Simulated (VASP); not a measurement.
Wanted: the native input for a VASP 6.6.1 run.

| Quantity | Value |
| --- | --- |
| Task | relaxation of cell and atoms |
| Functional | LDA |
| Potentials or basis | VASP PAW LDA potentials, release 64 (Te, Hf_pv) |
| Cutoff | 600 eV |
| k mesh | 9 × 9 × 1 |
| Occupations | gaussian, width 0.03 eV |
| Spin | no spin polarisation |
| Further INCAR settings | ALGO = Normal; EDIFF = 1e-06; IBRION = 2; EDIFFG = -0.01; NSW = 90; ISIF = 3 |

The structure of HfTe2 lies in POSCAR:

```
HfTe2
1.0
    3.9924001500      0.0000000000      0.0000000000
   -1.9962000800      3.4575199500      0.0000000000
    0.0000000000      0.0000000000     21.4782157400
Te Hf
2 1
Direct
    0.6666666700      0.3333333400      0.4190292200
    0.3333333300      0.6666666600      0.5809707800
    0.0000000000      0.0000000000      0.5000000000
```

The input as run:

INCAR

```
PREC = Accurate
ENCUT = 600
EDIFF = 1E-6
ISMEAR = 0
SIGMA = 0.03
LREAL = F
LASPH = T
NELM = 80
ALGO = Normal
ISIF = 3
LWAVE = F
LCHARG = F
IBRION = 2
NSW = 90
EDIFFG = -0.01
LATTICE_CONSTRAINTS = .TRUE. .TRUE. .FALSE.
```

KPOINTS

```
Automatic mesh
0
Gamma
  9 9 1
```

Potentials or basis: VASP PAW LDA potentials, release 64 (Te, Hf_pv).

Run with:

```sh
$ cat potpaw_LDA.64/Te/POTCAR potpaw_LDA.64/Hf_pv/POTCAR > POTCAR
$ mpirun -np 1 vasp_std > vasp.out
```

Results of the run:

- Relaxed volume: 90.89 Å³/atom
- Relaxed cell: a = 3.829 Å, b = 3.829 Å, c = 21.478 Å, α = 90.00°, β = 90.00°, γ = 120.00°
- Space group after relaxing (to 0.05 Å): P-3m1 (No. 164)
- Energy gained by relaxing: 25.0 meV/atom
- Ionic steps: 14
- Largest force after relaxing: 0.005 eV/Å
- Band gap on the k mesh: none (metal or under the smearing width)

It took 7.8 min on 1 thread of Intel(R) Xeon(R) 6975P-C (Granite Rapids) (shared host), peak memory 0.39 GiB.
